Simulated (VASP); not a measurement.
# A VASP study of Bi2Pd3Se2 (optB86b-vdW): structure first, properties next

How well does optB86b-vdW reproduce what experiment finds for Bi2Pd3Se2? The cell is relaxed first, and properties follow on it. The steps: full relaxation (optB86b-vdW), second relaxation, single point with fields (optB86b-vdW), bands along the symmetry lines (optB86b-vdW), density of states (optB86b-vdW) and electric field gradients (optB86b-vdW). The start is a computed cell from the Materials Project.

Calculated with VASP 6.6.1; optB86b-vdW; plane waves and PAW (Bi_d, Pd, Se).

The experiments to compare with:

“Fermi Surface Topology and Magneto-transport Properties of Superconducting Pd3Bi2Se2” (2024, arxiv:2408.06298) reports for Pd3Bi2Se2, monoclinic parkerite-type, by single-crystal XRD (self-flux grown single crystal, 296 K): lattice constant a (a, conventional C-centred cell) 11.7403 ± 0.0008 Å; lattice constant b (b, conventional C-centred cell) 8.4339 ± 0.0006 Å; lattice constant c (c, conventional C-centred cell) 8.4163 ± 0.0006 Å.

Most raw output is cut from this account.

**1. Set-up**

Before any relaxation, the start is as follows. It takes space group C2/m (No. 12, monoclinic). The conventional cell has a = 11.885 Å, b = 8.534 Å, c = 8.496 Å, α = 90.00°, β = 133.55°, γ = 90.00°. Nearest to Bi lie 3 Pd at 2.78 to 2.83 Å. Bi has 3 Pd at 2.90 to 2.93 Å nearest. Nearest to Pd lie 2 Se at 2.47 Å. Pd has 2 Se at 2.46 Å nearest. Nearest to Pd lie 2 Se at 2.46 Å. Nearest to Se lie 3 Pd at 2.46 to 2.47 Å. Farther neighbours and most contacts between anions are not listed.

Coordinates:

```xyz
14
Lattice="5.9424 -4.2670 0.0000 5.9424 4.2670 0.0000 -5.8540 0.0000 6.1580" Properties=species:S:1:pos:R:3 pbc="T T T"
Bi    1.4201    0.0000    1.6250
Bi    4.6107    0.0000    4.5330
Bi   -1.5981    0.0000    4.2230
Bi    7.6289    0.0000    1.9350
Pd    0.0442   -2.1335    3.0790
Pd    0.0442    2.1335    3.0790
Pd   -4.3864    0.0000    5.0040
Pd   10.4173    0.0000    1.1540
Pd    3.0154    1.8332    3.0790
Pd    3.0154   -1.8332    3.0790
Se    1.5181    1.8028    5.0365
Se    1.5181   -1.8028    5.0365
Se    4.5127   -1.8028    1.1215
Se    4.5127    1.8028    1.1215
```

**2. Full relaxation (optB86b-vdW)**

The start need not lie at this functional's minimum. ISIF = 3 frees volume, shape and positions, and EDIFFG sets the threshold on forces and stress at which the search stops. optB86b-vdW pairs nonlocal correlation with a less repulsive exchange of B86b form. LUSE_VDW switches on a nonlocal correlation term for dispersion.

INCAR

```
SYSTEM = Bi2Pd3Se2
PREC = Accurate
ENCUT = 400
EDIFF = 1E-06
NELM = 100
ISMEAR = 0
SIGMA = 0.05
LREAL = .FALSE.
ALGO = Normal
GGA = MK
AGGAC = 0
LUSE_VDW = .TRUE.
PARAM1 = 0.1234
PARAM2 = 1
LASPH = .TRUE.
NBANDS = 89
LORBIT = 11
LWAVE = .FALSE.
LCHARG = .FALSE.
KPAR = 2
NCORE = 4
IBRION = 2
NSW = 60
ISIF = 3
EDIFFG = -0.01
```

POSCAR

```
Bi2Pd3Se2
1.0
    5.9424086134     -4.2670270400      0.0000000000
    5.9424086134      4.2670270400      0.0000000000
   -5.8540119792      0.0000000000      6.1579774835
Bi Pd Se
4 6 4
Direct
    0.2494647500      0.2494647500      0.2638798200
    0.7505352500      0.7505352500      0.7361201800
    0.2033231400      0.2033231400      0.6857790600
    0.7966768600      0.7966768600      0.3142209400
    0.5000000000      0.0000000000      0.5000000000
    0.0000000000      0.5000000000      0.5000000000
    0.0311779900      0.0311779900      0.8126035800
    0.9688220100      0.9688220100      0.1873964200
    0.2851847000      0.7148153000      0.5000000000
    0.7148153000      0.2851847000      0.5000000000
    0.3193462300      0.7418387900      0.8178831500
    0.7418387900      0.3193462300      0.8178831500
    0.6806537700      0.2581612100      0.1821168500
    0.2581612100      0.6806537700      0.1821168500
```

KPOINTS

```
Automatic mesh
0
Gamma
3 3 3
0 0 0
```

Potentials, in the order of the species: Bi_d, Pd and Se (PBE family, release 64).

Run with:

```console
> mpirun -np 8 vasp_std
```

Elapsed: 26 min, on 8 MPI ranks of Intel Xeon 6975P-C (Granite Rapids), shared host; peak memory 3.4 GiB.

The k-mesh is coarse for a metal. The PAW data sets were made with PBE, which is usual practice but a small mismatch for other functionals. The run keeps the 4 symmetry operations of its start, so it cannot find a distortion of lower symmetry.

The steps of the relaxation (22 of 35):

```
step  energy less that of the first step (eV)  largest force (eV/Å)  pressure (GPa)  volume (Å³)
   1                                   0.0000                0.4394           -0.26       312.29
   3                                  -0.0706                0.1621           -0.44       306.74
   4                                  -0.0700                0.1247            1.05       301.37
   6                                  -0.0825                0.0953           -0.18       305.40
   7                                  -0.0826                0.0868           -0.13       305.23
   9                                  -0.0869                0.0728            0.25       304.61
  11                                  -0.0899                0.0435           -0.18       306.10
  12                                  -0.0900                0.0440           -0.14       305.90
  14                                  -0.0915                0.0627            0.13       304.80
  16                                  -0.0931                0.0377           -0.03       304.77
  17                                  -0.0933                0.0430           -0.08       304.75
  19                                  -0.0940                0.0432            0.07       304.10
  20                                  -0.0943                0.0370            0.03       304.19
  22                                  -0.0948                0.0399           -0.08       304.36
  24                                  -0.0953                0.0388            0.11       303.71
  25                                  -0.0955                0.0284            0.05       303.90
  27                                  -0.0959                0.0209           -0.08       304.32
  29                                  -0.0963                0.0135            0.02       304.11
  30                                  -0.0963                0.0168            0.05       304.07
  32                                  -0.0965                0.0140           -0.02       304.27
  33                                  -0.0965                0.0121           -0.01       304.22
  35                                  -0.0966                0.0098            0.02       304.08
```

```
     cell as run  before   after  change
           a (Å)   7.316   7.281  -0.5 %
           b (Å)   7.316   7.281  -0.5 %
           c (Å)   8.496   8.446  -0.6 %
           α (°)  124.03  124.51  +0.4 %
           β (°)  124.03  124.51  +0.4 %
           γ (°)   71.36   71.16  -0.3 %
volume (Å³/atom)   22.31   21.72  -2.6 %
```

The atoms that moved most (Å, as changes of fractional coordinates times the final cell):

```
atom      dx      dy      dz  length
 Bi4  -0.086   0.000  -0.089   0.124
 Bi3   0.086   0.000   0.089   0.124
Pd10   0.000  -0.098   0.000   0.098
 Pd9   0.000   0.098   0.000   0.098
Se14  -0.011  -0.027  -0.059   0.066
Se13  -0.011   0.027  -0.059   0.066
Se11   0.011  -0.027   0.059   0.066
Se12   0.011   0.027   0.059   0.066
```

The relaxed structure:

```xyz
14
Lattice="5.9219 -4.2368 -0.0244 5.9219 4.2368 -0.0244 -5.8586 0.0000 6.0838" Properties=species:S:1:pos:R:3 pbc="T T T"
Bi    1.4540    0.0000    1.5913
Bi    4.5311    0.0000    4.4438
Bi   -1.5239    0.0000    4.2512
Bi    7.5090    0.0000    1.7839
Pd    0.0316   -2.1184    3.0297
Pd    0.0316    2.1184    3.0297
Pd   -4.4016    0.0000    4.8923
Pd   10.3868    0.0000    1.1428
Pd    2.9926    1.9182    3.0176
Pd    2.9926   -1.9182    3.0176
Se    1.5038    1.7635    5.0095
Se    1.5038   -1.7635    5.0095
Se    4.4813   -1.7635    1.0256
Se    4.4813    1.7635    1.0256
```

This step gave:

```
electrons                       : 144
bands                           : 89
irreducible k-points            : 10
symmetry operations             : 4
free energy (TOTEN)             : -30.03 eV
energy at zero smearing         : -30.02 eV
Fermi energy                    : 7.556 eV
pressure                        : 0.02248 GPa
metallic                        : yes
SCF cycles over all ionic steps : 256
```

It ends with a largest force of 0.010 eV/Å and a pressure of 0.02 GPa.

**3. Second relaxation**

The basis stayed that of the start cell while the cell moved. A rerun from the cell reached resets it; the error of the finite cutoff stays.

INCAR is that of step 2.

POSCAR

```
Bi2Pd3Se2
1.0
    5.9218785065     -4.2368368743     -0.0243505829
    5.9218785065      4.2368368743     -0.0243505829
   -5.8586169480      0.0000000000      6.0838125213
Bi Pd Se
4 6 4
Direct
    0.2531546568      0.2531546568      0.2635928895
    0.7468453432      0.7468453432      0.7364071105
    0.2178481479      0.2178481479      0.7005106131
    0.7821518521      0.7821518521      0.2994893869
    0.5000000000      0.0000000000      0.5000000000
    0.0000000000      0.5000000000      0.5000000000
    0.0262395869      0.0262395869      0.8043555069
    0.9737604131      0.9737604131      0.1956444931
    0.2736250490      0.7263749510      0.5000000000
    0.7263749510      0.2736250490      0.5000000000
    0.3282845006      0.7445173502      0.8277055258
    0.7445173502      0.3282845006      0.8277055258
    0.6717154994      0.2554826498      0.1722944742
    0.2554826498      0.6717154994      0.1722944742
```

KPOINTS is that of step 2.

Run with:

```console
> mpirun -np 8 vasp_std
```

Wall time 78 s (8 MPI ranks); peak memory 3.4 GiB; 10 min of CPU time.

Little changed from the start: no atom moved by 0.005 Å and no cell edge by 0.1 %.

Numbers from this step:

```
free energy (TOTEN)             : -30.02 eV
energy at zero smearing         : -30.01 eV
pressure                        : -0.02375 GPa
SCF cycles over all ionic steps : 15
```

It ends with a largest force of 0.010 eV/Å and a pressure of -0.02 GPa. The volume moved by under 0.01 %: the run met its threshold at the first step.

**4. Single point with fields (optB86b-vdW)**

A single point on the relaxed cell gives a clean self-consistent state, with density, ELF and potential written out.

INCAR: that of step 3 with these lines changed.

```diff
@@ -18,8 +18,6 @@
 LWAVE = .FALSE.
-LCHARG = .FALSE.
-KPAR = 2
+LCHARG = .TRUE.
 NCORE = 4
-IBRION = 2
-NSW = 60
-ISIF = 3
-EDIFFG = -0.01
+ISIF = 2
+LELF = .TRUE.
+LVHAR = .TRUE.
```

POSCAR is that of step 3.

KPOINTS is that of step 3.

Run with:

```console
> mpirun -np 8 vasp_std
```

Run time: 56 s. Hardware: 8 MPI ranks; peak memory 2.3 GiB.

Numbers from this step:

```yaml
scf_cycles: 15
bands: 90
pressure: -0.02338 GPa
```

Valence electrons inside each PAW sphere by angular momentum. Sphere charges, by row:

```
atom  s (e)  p (e)  d (e)  tot (e)
 Bi1  1.534  1.253  9.947    12.73
 Bi2  1.534  1.253  9.947    12.73
 Bi3  1.553  1.208   9.94     12.7
 Bi4  1.553  1.208   9.94     12.7
 Pd5  0.443   0.47  8.599    9.513
 Pd6  0.443   0.47  8.599    9.513
 Pd7  0.452  0.443  8.599    9.494
 Pd8  0.452  0.443  8.599    9.494
 Pd9  0.448  0.466  8.605    9.519
Pd10  0.448  0.466  8.605    9.519
Se11   1.48  2.251  0.057    3.789
Se12   1.48  2.251  0.057    3.789
Se13   1.48  2.251  0.057    3.789
Se14   1.48  2.251  0.057    3.789
```

Valence density in the ac plane of the conventional cell at fractional y = 0.000, with atoms of Bi and Pd within 0.2 Å of it. It is the smooth field of the valence electrons, not physical close to the nuclei.

Values in units of 1e0 e/Å³, 12 rows by 16 columns, each cell a mean:
```
0.4 0.9 0.5 0.1 0.1 0.1 0.1 0.0 0.0 0.1 0.1 0.1 0.2 0.4 0.3 0.1
2.9 2.7 0.4 0.3 0.7 0.5 0.1 0.0 0.1 0.1 0.1 0.3 1.4 1.3 0.3 0.5
4.7 1.3 0.4 2.7 3.8 0.7 0.1 0.1 0.1 0.1 0.2 2.9 6.6 1.7 0.3 2.1
1.2 0.3 2.2 8.1 3.2 0.2 0.1 0.0 0.1 0.1 1.1 6.4 4.2 0.4 0.5 1.7
0.2 0.4 3.1 3.1 0.4 0.1 0.0 0.0 0.1 0.2 1.2 1.9 0.4 0.1 0.3 0.3
0.1 0.4 0.7 0.3 0.1 0.1 0.1 0.1 0.1 0.2 0.3 0.2 0.1 0.2 0.2 0.2
0.1 0.2 0.2 0.1 0.2 0.4 0.3 0.1 0.1 0.1 0.1 0.1 0.3 1.0 0.6 0.2
0.5 0.4 0.2 0.5 2.7 2.0 0.3 0.1 0.0 0.0 0.1 0.4 3.8 4.5 0.7 0.2
2.5 0.7 0.4 4.0 7.6 1.6 0.1 0.1 0.1 0.1 0.2 2.6 8.0 2.6 0.3 1.4
2.6 0.4 1.1 5.2 2.8 0.2 0.1 0.1 0.1 0.1 0.4 2.5 2.2 0.4 1.1 4.7
0.5 0.2 0.8 1.0 0.2 0.1 0.1 0.1 0.0 0.1 0.3 0.5 0.2 0.3 1.9 2.5
0.1 0.2 0.3 0.2 0.1 0.1 0.1 0.0 0.0 0.1 0.1 0.1 0.1 0.3 0.6 0.3
```
Columns run along a (11.8 Å), rows up along c (8.4 Å), edges of the conventional cell, whose origin can differ from the input's. Atoms in or near the plane, at fractional coordinates: Bi at (0.25, 0.26), Bi at (0.75, 0.74), Bi at (0.22, 0.70), Bi at (0.78, 0.30), Pd at (0.03, 0.80), Pd at (0.97, 0.20).

ELF in the ac plane of the conventional cell at fractional y = 0.000, with atoms of Bi and Pd within 0.2 Å of it. It is the smooth field of the valence electrons, not physical close to the nuclei.

Values, 12 rows by 16 columns, each cell a mean:
```
0.23 0.23 0.28 0.21 0.20 0.27 0.20 0.05 0.05 0.07 0.06 0.09 0.30 0.39 0.33 0.20
0.10 0.10 0.26 0.34 0.51 0.51 0.27 0.06 0.08 0.07 0.07 0.30 0.48 0.52 0.34 0.24
0.02 0.19 0.34 0.44 0.41 0.49 0.15 0.06 0.07 0.07 0.26 0.43 0.31 0.44 0.28 0.14
0.20 0.29 0.42 0.37 0.42 0.30 0.06 0.05 0.05 0.17 0.45 0.31 0.39 0.34 0.25 0.15
0.23 0.37 0.39 0.39 0.35 0.11 0.04 0.05 0.10 0.30 0.51 0.45 0.35 0.21 0.22 0.23
0.23 0.34 0.42 0.31 0.16 0.14 0.15 0.13 0.15 0.28 0.36 0.27 0.20 0.24 0.27 0.23
0.22 0.25 0.23 0.21 0.30 0.42 0.34 0.18 0.11 0.10 0.10 0.15 0.33 0.45 0.41 0.25
0.23 0.23 0.22 0.36 0.41 0.49 0.35 0.11 0.04 0.04 0.10 0.35 0.39 0.32 0.41 0.24
0.09 0.24 0.33 0.39 0.34 0.45 0.19 0.06 0.05 0.06 0.27 0.44 0.38 0.41 0.30 0.19
0.11 0.27 0.46 0.32 0.43 0.27 0.07 0.08 0.07 0.12 0.46 0.49 0.46 0.35 0.21 0.02
0.23 0.30 0.50 0.49 0.30 0.07 0.07 0.08 0.05 0.20 0.45 0.48 0.32 0.26 0.16 0.12
0.18 0.29 0.34 0.29 0.10 0.06 0.08 0.05 0.04 0.13 0.20 0.15 0.18 0.28 0.26 0.23
```
Columns run along a (11.8 Å), rows up along c (8.4 Å), edges of the conventional cell, whose origin can differ from the input's. Atoms in or near the plane, at fractional coordinates: Bi at (0.25, 0.26), Bi at (0.75, 0.74), Bi at (0.22, 0.70), Bi at (0.78, 0.30), Pd at (0.03, 0.80), Pd at (0.97, 0.20).

Electrostatic potential energy in the ac plane of the conventional cell at fractional y = 0.000, with atoms of Bi and Pd within 0.2 Å of it. With pseudopotentials it is smooth inside the atoms' cores, unlike the true potential.

Values in eV, 12 rows by 16 columns, each cell a mean:
```
 -5 -21  -7   2   1   0   1   3   4   3   3   3   0  -4  -2   2
-51 -51  -6  -3 -19 -11   0   3   3   3   3  -4 -35 -37  -4  -8
-66 -27  -7 -54 -74 -19   2   3   3   3  -3 -54 -91 -41  -4 -42
-24  -4 -47 -94 -60  -3   3   4   4   1 -29 -90 -68  -8  -8 -40
  0 -11 -67 -60 -10   2   3   3   3  -2 -34 -46 -10   1  -2  -4
  1  -8 -19  -4   2   2   1   2   2  -1  -5  -2   2   0  -2   0
  1  -1   0   2  -3 -11  -3   2   3   2   2   2  -7 -30 -16   0
 -8  -6   1 -11 -56 -51  -5   3   4   4   3  -9 -65 -80 -18   0
-50 -15  -7 -67 -94 -37   1   3   4   3  -2 -53 -94 -52  -5 -28
-47  -5 -30 -85 -53  -4   3   3   3   2 -10 -59 -48  -6 -24 -67
 -8  -2 -21 -26  -3   3   3   3   3   1  -5 -11  -2  -3 -41 -46
  2  -1  -3   1   3   3   3   3   3   2   1   2   3  -2 -13  -3
```
Columns run along a (11.8 Å; values clipped at the 3rd and 97th percentile), rows up along c (8.4 Å), edges of the conventional cell, whose origin can differ from the input's. Atoms in or near the plane, at fractional coordinates: Bi at (0.25, 0.26), Bi at (0.75, 0.74), Bi at (0.22, 0.70), Bi at (0.78, 0.30), Pd at (0.03, 0.80), Pd at (0.97, 0.20).

In this run the pressure is -0.02 GPa, small enough to go on.

**5. Bands along the symmetry lines (optB86b-vdW)**

The mesh alone shows little of the dispersion and can miss band extrema, so KPOINTS_OPT adds a path through the symmetry points after the self-consistent cycle.

INCAR: that of step 4 with these lines changed.

```diff
@@ -15,9 +15,7 @@
 LASPH = .TRUE.
-NBANDS = 89
+NBANDS = 107
 LORBIT = 11
 LWAVE = .FALSE.
-LCHARG = .TRUE.
+LCHARG = .FALSE.
+KPAR = 2
 NCORE = 4
-ISIF = 2
-LELF = .TRUE.
-LVHAR = .TRUE.
```

POSCAR is that of step 4.

KPOINTS is that of step 4.

KPOINTS_OPT

```
Line mode
12
Line-mode
Reciprocal
  0.00000000  -0.50000000   0.50000000 X
  0.00000000   0.00000000   0.00000000 GAMMA

  0.00000000   0.00000000   0.00000000 GAMMA
 -0.50000000   0.00000000   0.00000000 Y

 -0.50000000  -0.50000000   0.50000000 L
  0.00000000   0.00000000   0.00000000 GAMMA

  0.00000000   0.00000000   0.00000000 GAMMA
  0.50000000   0.00000000  -0.50000000 Z

  0.50000000  -0.50000000   0.00000000 N
  0.00000000   0.00000000   0.00000000 GAMMA

  0.00000000   0.00000000   0.00000000 GAMMA
  0.00000000   0.00000000  -0.50000000 M

  0.00000000  -0.50000000   0.00000000 R
  0.00000000   0.00000000   0.00000000 GAMMA
```

Run with:

```console
> mpirun -np 8 vasp_std
```

Wall time 3.5 min (8 MPI ranks); peak memory 3.5 GiB; 28 min of CPU time.

Spin-orbit coupling is off here; with elements this heavy it splits and shifts levels by tenths of an eV or more.

This step gave:

| Property | Result |
| --- | --- |
| bands | 107 |
| pressure | -0.01962 GPa |

Electronic bands along the path, in eV, zero at the Fermi level; # counts the bands kept:

```
          point    #40    #41    #42    #43    #44    #45    #46   #47
              X  -1.35  -1.27  -0.84  -0.56  -0.50  -0.15  -0.09  0.70
0.55 of the way  -1.18  -1.12  -0.66  -0.15   0.27   0.47   0.92  1.05
              Γ  -1.00  -0.96  -0.33   0.75   0.95   1.01   1.14  1.22
0.55 of the way  -1.14  -1.01  -0.66  -0.38   0.04   0.41   0.72  1.04
              Y  -1.32  -0.98  -0.84  -0.61  -0.50  -0.27   0.14  0.95
      jump to L  -1.40  -1.18  -1.07  -0.84   0.14   0.16   0.39  0.51
0.45 of the way  -1.38  -0.93  -0.60  -0.21   0.08   0.63   0.76  1.01
              Γ  -1.00  -0.96  -0.33   0.75   0.95   1.01   1.14  1.22
0.45 of the way  -1.18  -1.12  -0.66  -0.15   0.27   0.47   0.92  1.05
              Z  -1.35  -1.27  -0.84  -0.56  -0.50  -0.15  -0.09  0.70
      jump to N  -1.39  -1.36  -1.21  -1.01  -0.85  -0.59   0.30  0.40
0.45 of the way  -1.25  -1.25  -0.99  -0.88  -0.75   0.16   0.58  0.72
              Γ  -1.00  -0.96  -0.33   0.75   0.95   1.01   1.14  1.22
0.55 of the way  -1.27  -0.88  -0.50  -0.48  -0.15   0.42   0.59  0.98
              M  -1.15  -1.11  -0.75  -0.69  -0.58  -0.18   0.21  0.84
      jump to R  -1.32  -0.98  -0.84  -0.61  -0.50  -0.27   0.14  0.95
0.45 of the way  -1.14  -1.01  -0.66  -0.38   0.04   0.41   0.72  1.04
              Γ  -1.00  -0.96  -0.33   0.75   0.95   1.01   1.14  1.22
```

Of the projections kept (Bi, Pd, Se), the largest for each band there; the rest of the weight can lie on other orbitals:

```
point      #40      #41      #42      #43      #44      #45      #46      #47
    X  Pd 0.74  Pd 0.75  Pd 0.70  Pd 0.68  Pd 0.65  Bi 0.40  Pd 0.57  Pd 0.51
    Γ  Se 0.54  Pd 0.52  Pd 0.54  Bi 0.49  Bi 0.45  Pd 0.43  Pd 0.44  Bi 0.53
    Y  Pd 0.72  Pd 0.62  Pd 0.65  Pd 0.67  Pd 0.62  Pd 0.46  Pd 0.50  Bi 0.35
    L  Pd 0.54  Pd 0.65  Pd 0.72  Pd 0.53  Pd 0.60  Pd 0.70  Pd 0.47  Bi 0.44
    Γ  Se 0.54  Pd 0.52  Pd 0.54  Bi 0.49  Bi 0.45  Pd 0.43  Pd 0.44  Bi 0.53
    Z  Pd 0.74  Pd 0.75  Pd 0.70  Pd 0.68  Pd 0.65  Bi 0.40  Pd 0.57  Pd 0.51
```

There is no gap at this level.

[end of part 1 of 2]

[Lines on the potential files, build, host, timing and source positions are cut from VASP's logs without a mark.]

[Logs are printed without paths, hosts, clocks, repeated set-up lines and the standing remarks that a program may print on its own settings, such as how far it seeks lower states.]

[Hosts, paths, dates, database ids (printed as entryN), source tags and the programs' standing remarks are cut or masked in the printed files.]

[A measured line is paired with the nearest computed mode of its activity, which favours agreement.]

[In band tables of VASP the shares of atoms and orbitals are scaled to a sum of 1 inside the atoms' spheres.]
